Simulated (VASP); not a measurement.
Here is a VASP 6.6.1 calculation.

The input INCAR:

```
PREC     = Accurate       # precision mode
ENCUT    = 520            # plane-wave cutoff, eV
EDIFF    = 1E-7           # SCF threshold, eV
ISMEAR   = 0              # smearing method
SIGMA    = 0.1            # smearing width, eV
LREAL    = False          # projectors in reciprocal space
LASPH    = True           # aspherical terms in the spheres
NELM     = 100            # most SCF steps
ALGO     = Fast           # electronic algorithm
ISIF     = 2              # what is computed and relaxed
LWAVE    = False          # write WAVECAR
LCHARG   = True           # write CHGCAR
GGA      = PS             # functional
LELF     = True           # ELF
LVHAR    = True         
NBANDS   = 36             # bands
```

File KPOINTS:

```
Automatic mesh
0
Gamma
  8 8 8
```

File POSCAR:

```
BeAu
1.0
    4.6680000000      0.0000000000      0.0000000000
    0.0000000000      4.6680000000      0.0000000000
    0.0000000000      0.0000000000      4.6680000000
Be Au
4 4
Direct
    0.8440000000      0.8440000000      0.8440000000
    0.6560000000      0.1560000000      0.3440000000
    0.3440000000      0.6560000000      0.1560000000
    0.1560000000      0.3440000000      0.6560000000
    0.1500000000      0.1500000000      0.1500000000
    0.3500000000      0.8500000000      0.6500000000
    0.6500000000      0.3500000000      0.8500000000
    0.8500000000      0.6500000000      0.3500000000
```

Potentials or basis: VASP PAW PBE potentials, release 64 (Be, Au).

The run is started by

```sh
$ cat potpaw_PBE.64/Be/POTCAR potpaw_PBE.64/Au/POTCAR > POTCAR
$ mpirun -np 1 vasp_std > vasp.out
```

Q: Estimate the band gap on the k mesh.

A: None (metal or under the smearing width).

Q: Predict the pressure.

A: -1.0 GPa.

Forces on the atoms (eV/Å):
```
Be   0.043  0.043  0.043
Be  -0.043 -0.043  0.043
Be   0.043 -0.043 -0.043
Be  -0.043  0.043 -0.043
Au   0.042  0.042  0.042
Au  -0.042 -0.042  0.042
Au   0.042 -0.042 -0.042
Au  -0.042  0.042 -0.042
```

Caveat: the PAW data sets were made with another functional, which shifts forces and pressure a little. The run has no spin-orbit coupling, so splittings on Au are missing.

Run time: the PBEsol single point behind this (8 atoms in its input) needed 2.7 min on one MPI rank of Intel Xeon Platinum 8488C (Sapphire Rapids). The host was shared with other jobs, which can slow a run.
